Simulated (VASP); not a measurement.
Write the native input for VASP 6.6.1 that does the following.

```
Task                   : relaxation of cell and atoms
Functional             : PBEsol
Potentials or basis    : VASP PAW PBE potentials, release 64 (Ca_sv, Hg)
Cutoff                 : 600 eV
k mesh                 : 12 × 12 × 12
Occupations            : fermi-dirac, width 0.1 eV
Spin                   : no spin polarisation
Target pressure        : 7 GPa
Dipole correction      : no
Further INCAR settings : ALGO = Normal; EDIFF = 1e-07; IBRION = 2; EDIFFG = -0.002; NSW = 100; ISIF = 3
```

The structure of CaHg lies in POSCAR:

```
CaHg
1.0
    3.7199558836      0.0000000000      0.0000000000
    0.0000000000      3.7199558836      0.0000000000
    0.0000000000      0.0000000000      3.7199558836
Ca Hg
1 1
Direct
    0.0000000000      0.0000000000      0.0000000000
    0.5000000000      0.5000000000      0.5000000000
```

These files were run (other wordings do the same):

INCAR

```
SYSTEM = CaHg
  PREC = Accurate
  ENCUT = 600
  EDIFF = 1E-7
  ISMEAR = -1
  SIGMA = 0.1
  LREAL = .False.
  LASPH = .True.
  NELM = 80
  ALGO = Normal
  ISIF = 3
  LWAVE = .False.
  LCHARG = .False.
  GGA = PS
  IBRION = 2
  NSW = 100
  EDIFFG = -0.002
  PSTRESS = 70.0
```

KPOINTS

```
Automatic mesh
0
Gamma
  12 12 12
  0 0 0
```

Potentials or basis: VASP PAW PBE potentials, release 64 (Ca_sv, Hg).

Run with:

```bash
$ cat potpaw_PBE.64/Ca_sv/POTCAR potpaw_PBE.64/Hg/POTCAR > POTCAR
$ mpirun -np 1 vasp_std > vasp.out
```

Results of the run:

```json
{
 "Relaxed volume": "22.81 Å³/atom",
 "Relaxed cell": "a = 3.573 Å, b = 3.573 Å, c = 3.573 Å, α = 90.00°, β = 90.00°, γ = 90.00°",
 "Space group after relaxing (to 0.05 Å)": "Pm-3m (No. 221)",
 "Energy change on relaxing (the enthalpy is what falls)": "+58.4 meV/atom",
 "Ionic steps": "3",
 "Pressure after relaxing": "7.0 GPa",
 "Band gap on the k mesh": "zero (band 11 reaches 5.95 eV, above the bottom of band 12 at 3.03 eV)"
}
```

Caveat: the cell is relaxed towards a set pressure, so the enthalpy falls and the energy may rise; the PAW data sets were made with another functional, which shifts forces and pressure a little; spin-orbit coupling is left out, which moves the levels of the heavy elements.

It used 150 s of CPU time on 1 thread of Intel Xeon 6975P-C (shared host).
